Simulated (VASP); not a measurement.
# FeSi with SCAN: from relaxation to properties, part 2 of 10

How well does SCAN reproduce what experiment finds for FeSi? The cell is relaxed first, and properties follow on it. Left out of this account: 1 further run (phonons: its modes failed a check). The start is a computed cell from the Materials Project.

VASP 6.6.1, plane waves and PAW; the level of theory is named at each step.

Still holding for the runs below: The magnetic state follows from one typed start and may not be the lowest. The k-mesh is coarse for a metal.

So far. Step 2 (Full relaxation (SCAN)): It ends with a largest force of 0.005 eV/Å and a pressure of -0.03 GPa.

### 3. Density, ELF and potential (SCAN)

Level of this step: SCAN, spin-polarised from a ferromagnetic start; plane waves and PAW (Fe, Si) (VASP).

A single point on the relaxed cell gives a clean self-consistent state, with density, ELF and potential written out.

File INCAR:

```
SYSTEM = FeSi
PREC = Accurate
ENCUT = 400
EDIFF = 1E-06
NELM = 100
ISMEAR = 0
SIGMA = 0.05
LREAL = .FALSE.
ALGO = Normal
METAGGA = SCAN
LASPH = .TRUE.
NBANDS = 43
ISPIN = 2
MAGMOM = 3 3 3 3 0 0 0 0
LMAXMIX = 4
LORBIT = 11
LWAVE = .FALSE.
LCHARG = .TRUE.
ISIF = 2
LELF = .TRUE.
LVHAR = .TRUE.
```

File POSCAR:

```
FeSi
1.0
    4.4148076307      0.0000000000      0.0000000000
    0.0000000000      4.4148076307      0.0000000000
    0.0000000000      0.0000000000      4.4148076307
Fe Si
4 4
Direct
    0.8598900321      0.6401099679      0.3598900321
    0.6401099679      0.3598900321      0.8598900321
    0.3598900321      0.8598900321      0.6401099679
    0.1401099679      0.1401099679      0.1401099679
    0.1551726265      0.3448273735      0.6551726265
    0.3448273735      0.6551726265      0.1551726265
    0.6551726265      0.1551726265      0.3448273735
    0.8448273735      0.8448273735      0.8448273735
```

File KPOINTS:

```
Automatic mesh
0
Gamma
5 5 5
0 0 0
```

The projector-augmented-wave data sets are Fe and Si (PBE family, release 64).

The run is started by

```console
mpirun -np 4 vasp_std
```

The log of the run:

```text
[banner, memory and clock lines left out]
running    4 mpi-ranks, on    1 nodes
 distrk:  each k-point on    4 cores,    1 groups
 distr:  one band on    1 cores,    4 groups

 POSCAR found type information on POSCAR FeSi
 POSCAR found :  2 types and       8 ions
 [... a notice as in an earlier step ...]

 LDA part: xc-table for (None), standard interpolation
|                                                                             |
|           W    W    AA    RRRRR   N    N  II  N    N   GGGG   !!!           |
|           W    W   A  A   R    R  NN   N  II  NN   N  G    G  !!!           |
|           W    W  A    A  R    R  N N  N  II  N N  N  G       !!!           |
|           W WW W  AAAAAA  RRRRR   N  N N  II  N  N N  G  GGG   !            |
|           WW  WW  A    A  R   R   N   NN  II  N   NN  G    G                |
|           W    W  A    A  R    R  N    N  II  N    N   GGGG   !!!           |
|                                                                             |
|     The number of bands has been changed from the values supplied in        |
|     The orbitals not found in the WAVECAR file will be initialized with     |
|     random numbers, which is usually adequate. For correlated               |
|     calculations, however, you should redo the groundstate calculation.     |
|     I found NBANDS = 43. Now, NBANDS = 44.                                  |
|                                                                             |

 POSCAR, INCAR and KPOINTS ok, starting setup
 FFT: planning ... GRIDC
 FFT: planning ... GRID_SOFT
 FFT: planning ... GRID
 WAVECAR not read
 entering main loop
       N       E                     dE             d eps       ncg     rms          rms(c)
DAV:   1     0.261554909434E+03    0.26155E+03   -0.16389E+04  1936   0.103E+03
DAV:   2    -0.984530120450E+02   -0.36001E+03   -0.33385E+03  1948   0.281E+02
DAV:   3    -0.124501410844E+03   -0.26048E+02   -0.24417E+02  2184   0.906E+01
DAV:   4    -0.125324831451E+03   -0.82342E+00   -0.81684E+00  2488   0.160E+01
DAV:   5    -0.125347446155E+03   -0.22615E-01   -0.22598E-01  2404   0.233E+00    0.385E+01
DAV:   6    -0.126936604421E+03   -0.15892E+01   -0.80539E+01  2404   0.125E+02    0.322E+01
DAV:   7    -0.114625311723E+03    0.12311E+02   -0.30823E+01  2352   0.797E+01    0.103E+01
DAV:   8    -0.115667922590E+03   -0.10426E+01   -0.31936E+00  2024   0.882E+00    0.491E+00
DAV:   9    -0.115508241242E+03    0.15968E+00   -0.31590E-01  2808   0.576E+00    0.209E+00
DAV:  10    -0.115489134612E+03    0.19107E-01   -0.77095E-02  2676   0.240E+00    0.837E-01
DAV:  11    -0.115487990543E+03    0.11441E-02   -0.15638E-02  2224   0.812E-01    0.397E-01
DAV:  12    -0.115487149727E+03    0.84082E-03   -0.33642E-03  2316   0.356E-01    0.164E-01
DAV:  13    -0.115487180238E+03   -0.30512E-04   -0.68596E-04  2104   0.176E-01    0.676E-02
DAV:  14    -0.115487156548E+03    0.23690E-04   -0.23717E-04  2052   0.100E-01    0.225E-02
DAV:  15    -0.115487151036E+03    0.55129E-05   -0.55348E-05  2064   0.465E-02    0.131E-02
DAV:  16    -0.115487165520E+03   -0.14485E-04   -0.99717E-06  2160   0.206E-02    0.878E-03
DAV:  17    -0.115487174667E+03   -0.91471E-05   -0.28630E-06  1996   0.104E-02    0.250E-03
DAV:  18    -0.115487177614E+03   -0.29470E-05   -0.48557E-07  1324   0.461E-03    0.108E-03
DAV:  19    -0.115487178235E+03   -0.62049E-06   -0.87359E-08  1120   0.217E-03
   1 F= -.11548718E+03 E0= -.11548520E+03  d E =-.395894E-02  mag=     4.1429
```

Run time: 39 s. Hardware: 4 MPI ranks of Intel Xeon 6975P-C (Granite Rapids), shared host; peak memory 0.55 GiB; 2.5 min of CPU time.

OUTCAR, selected parts (step 3):

```text
  LATTYP: Found a simple cubic cell.
 ALAT       =     4.4148076307

 Found     11 irreducible k-points:

   k-points           NKPTS =     11   k-points in BZ     NKDIM =     11   number of bands    NBANDS=     44

   ENCUT  =  400.0 eV  29.40 Ry    5.42 a.u.   7.20  7.20  7.20*2*pi/ulx,y,z

   NELECT =      48.0000    total number of electrons

 E-fermi :  10.1339

 spin component 1
 k-point     1 :       0.0000    0.0000    0.0000
  band No.  band energies     occupation
    ...
     23       8.9623      1.00000
     24       8.9623      1.00000
     25       9.8838      1.00000
     26       9.8839      1.00000
     27       9.8841      1.00000
     28      13.0207      0.00000
     29      13.0208      0.00000
     30      13.0209      0.00000
     31      13.4828      0.00000
     32      13.4829      0.00000
    ...

 k-point     2 :       0.2000    0.0000    0.0000
  band No.  band energies     occupation
    ...
     22       8.8858      1.00000
     23       8.9882      1.00000
     24       9.1655      1.00000
     25       9.6116      1.00000
     26       9.7524      1.00000
     27      10.6475      0.00000
     28      12.1539      0.00000
     29      12.2552      0.00000
     30      12.5357      0.00000
     31      12.8098      0.00000
    ...

 k-point     3 :       0.4000    0.0000    0.0000
  band No.  band energies     occupation
    ...
     22       8.7447      1.00000
     23       9.1201      1.00000
     24       9.1237      1.00000
     25       9.4405      1.00000
     26       9.4704      1.00000
     27      11.0634      0.00000
     28      11.4223      0.00000
     29      11.7718      0.00000
     30      11.9120      0.00000
     31      14.1027      0.00000
    ...

 k-point     4 :       0.2000    0.2000    0.0000
  band No.  band energies     occupation
    ...
     22       8.7307      1.00000
     23       8.9288      1.00000
     24       9.1364      1.00000
     25       9.4783      1.00000
     26       9.8050      1.00000
     27      10.7525      0.00000
     28      12.0415      0.00000
     29      12.1992      0.00000
     30      12.5075      0.00000
     31      12.9176      0.00000
    ...

  Total       -0.0107336     -0.0107336     -0.0107336     -0.0000000      0.0000000      0.0000000
  in kB       -0.1998569     -0.1998569     -0.1998569     -0.0000000      0.0000000      0.0000000
  external PRESSURE =      -0.1998569 kB  Pullay stress =       0.0000000 kB

  energy-cutoff  :      400.00
  volume of cell :       86.05
      direct lattice vectors                 reciprocal lattice vectors
     4.414807631  0.000000000  0.000000000     0.226510436  0.000000000  0.000000000
     0.000000000  4.414807631  0.000000000     0.000000000  0.226510436  0.000000000
     0.000000000  0.000000000  4.414807631     0.000000000  0.000000000  0.226510436

 POSITION                                       TOTAL-FORCE (eV/Angst)
 -----------------------------------------------------------------------------------
      3.79625      2.82596      1.58885         0.002669     -0.002669      0.002669
      2.82596      1.58885      3.79625        -0.002669      0.002669      0.002669
      1.58885      3.79625      2.82596         0.002669      0.002669     -0.002669
      0.61856      0.61856      0.61856        -0.002669     -0.002669     -0.002669
      0.68506      1.52235      2.89246         0.000680     -0.000680      0.000680
      1.52235      2.89246      0.68506        -0.000680      0.000680      0.000680
      2.89246      0.68506      1.52235         0.000680      0.000680     -0.000680
      3.72975      3.72975      3.72975        -0.000680     -0.000680     -0.000680
 -----------------------------------------------------------------------------------
    total drift:                               -0.000006     -0.000001     -0.000000

  FREE ENERGIE OF THE ION-ELECTRON SYSTEM (eV)
  ---------------------------------------------------
  free  energy   TOTEN  =      -115.4871782346 eV

  energy  without entropy=     -115.4832192909  energy(sigma->0) =     -115.48519876

 total charge
# of ion       s       p       d       tot
------------------------------------------
    1        0.465   0.693   6.566   7.723
    2        0.465   0.693   6.566   7.723
    3        0.465   0.693   6.566   7.723
    4        0.465   0.693   6.566   7.723
    5        0.730   0.920   0.000   1.651
    6        0.730   0.920   0.000   1.651
    7        0.730   0.920   0.000   1.651
    8        0.730   0.920   0.000   1.651
--------------------------------------------------
tot          4.780   6.453  26.263  37.495

 magnetization (x)
# of ion       s       p       d       tot
------------------------------------------
    1        0.008  -0.002   1.201   1.207
    2        0.008  -0.002   1.201   1.207
    3        0.008  -0.002   1.201   1.207
    4        0.008  -0.002   1.201   1.207
    5       -0.021  -0.066   0.000  -0.087
    6       -0.021  -0.066   0.000  -0.087
    7       -0.021  -0.066   0.000  -0.087
    8       -0.021  -0.066   0.000  -0.087
--------------------------------------------------
tot         -0.053  -0.271   4.806   4.482

[... 4 parts as in an earlier step ...]

[... 10 further parts left out ...]
```

With spin, VASP writes an ELF for each channel.

Numbers from this step:

| Property | Result |
| --- | --- |
| SCF cycles | 19 |
| bands | 44 |
| free energy (TOTEN) | -115.4872 eV |
| energy at zero smearing | -115.4852 eV |
| pressure | -0.01999 GPa |

Valence electrons inside each PAW sphere by angular momentum. Sphere charges, by row:

| atom | s (e) | p (e) | d (e) | tot (e) |
| --- | --- | --- | --- | --- |
| Fe1 | 0.465 | 0.693 | 6.566 | 7.723 |
| Fe2 | 0.465 | 0.693 | 6.566 | 7.723 |
| Fe3 | 0.465 | 0.693 | 6.566 | 7.723 |
| Fe4 | 0.465 | 0.693 | 6.566 | 7.723 |
| Si5 | 0.73 | 0.92 | 0 | 1.651 |
| Si6 | 0.73 | 0.92 | 0 | 1.651 |
| Si7 | 0.73 | 0.92 | 0 | 1.651 |
| Si8 | 0.73 | 0.92 | 0 | 1.651 |

Spin density in the ac plane at fractional y = 0.140, with atoms of Fe and Si within 0.2 Å of it.

Ten even steps from '_' (0.0 e/Å³) to '@' (1.7 e/Å³), each cell a mean:
```
____________________________
____________________________
____________________________
____________________________
____________________________
____________________________
____________________________
____________________________
____________________________
__......____________________
..==++--..__________________
--%%@@++..__________________
::**%%==..__________________
..::--..____________________
```
Columns run along a (4.4 Å), rows up along c (4.4 Å). Atoms in or near the plane, at fractional coordinates: Fe at (0.14, 0.14), Si at (0.66, 0.34).

Electrostatic potential energy in the ac plane at fractional y = 0.140, with atoms of Fe and Si within 0.2 Å of it. With pseudopotentials it is smooth inside the atoms' cores, unlike the true potential.

Values in eV, 14 rows by 14 columns, each cell a mean:
```
 -5  -9 -10  -7  -2   0   0  -1  -3  -4  -4  -2  -1  -1
 -2  -3  -3  -2   0   0   0  -2  -5  -6  -5  -3  -1  -1
 -2  -4  -4  -3  -1   0   0  -2  -4  -5  -4  -2  -1  -1
 -4  -7  -9  -7  -4  -2   0  -1  -2  -2  -2  -1  -1  -1
 -5  -9 -11  -9  -6  -2  -1   0  -1  -1  -1   0   0  -1
 -4  -7  -9  -7  -5  -2  -1  -2  -4  -5  -4  -2  -1  -1
 -1  -3  -4  -3  -2  -1  -3  -9 -20 -27 -20  -8  -3  -1
  0  -1  -2  -1   0  -1  -6 -24 -57 -68 -56 -22  -6  -1
 -2  -4  -5  -3  -1  -2 -10 -41 -76 -77 -76 -39  -9  -2
-10 -15 -16 -12  -6  -3  -9 -38 -74 -77 -73 -35  -9  -5
-17 -23 -25 -20 -13  -5  -6 -20 -49 -60 -48 -18  -7  -8
-21 -28 -30 -25 -16  -5  -2  -5 -12 -16 -12  -5  -4 -10
-19 -26 -28 -23 -14  -4   0  -1  -3  -4  -3  -1  -2  -9
-14 -20 -21 -17  -9  -1   0   0  -1  -2  -2   0  -1  -5
```
Columns run along a (4.4 Å; values clipped at the 3rd and 97th percentile), rows up along c (4.4 Å). Atoms in or near the plane, at fractional coordinates: Fe at (0.14, 0.14), Si at (0.66, 0.34).

ELF of up spins in the ac plane at fractional y = 0.140, with atoms of Fe and Si within 0.2 Å of it. It is the smooth field of the valence electrons, not physical close to the nuclei.

Ten even steps from '_' (0.00) to '@' (0.63), each cell a mean:
```
==--------==------==++****++
****++++++++==::--==++**####
##%%%%%%##**==----==++**####
##%%@@@@%%**++======++******
**%%@@@@%%**++++********++++
**%%@@@@%%****##%%%%##**====
**##%%%%##**%%@@@@%%##**++++
**********##@@@@**====**##**
++======++##@@##--..::##@@##
==::::::==**@@%%--..--@@@@**
::____..--++%%@@**++##@@%%++
..______::==##%%@@@@@@%%**==
..______..--++##%%%%%%##++--
::..__..::--==++++++****++--
```
Columns run along a (4.4 Å), rows up along c (4.4 Å). Atoms in or near the plane, at fractional coordinates: Fe at (0.14, 0.14), Si at (0.66, 0.34).

In this run the pressure is -0.02 GPa, small enough to go on.

(Continued in part 3 of 10.)

[Lines on the potential files, build, host, timing and source positions are cut from VASP's logs without a mark.]

[Logs are printed without paths, hosts, clocks, repeated set-up lines and the standing remarks that a program may print on its own settings, such as how far it seeks lower states.]

[Hosts, paths, dates, database ids (printed as entryN), source tags and the programs' standing remarks are cut or masked in the printed files.]

[A measured line is paired with the nearest computed mode of its activity, which favours agreement.]

[In band tables of VASP the shares of atoms and orbitals are scaled to a sum of 1 inside the atoms' spheres.]
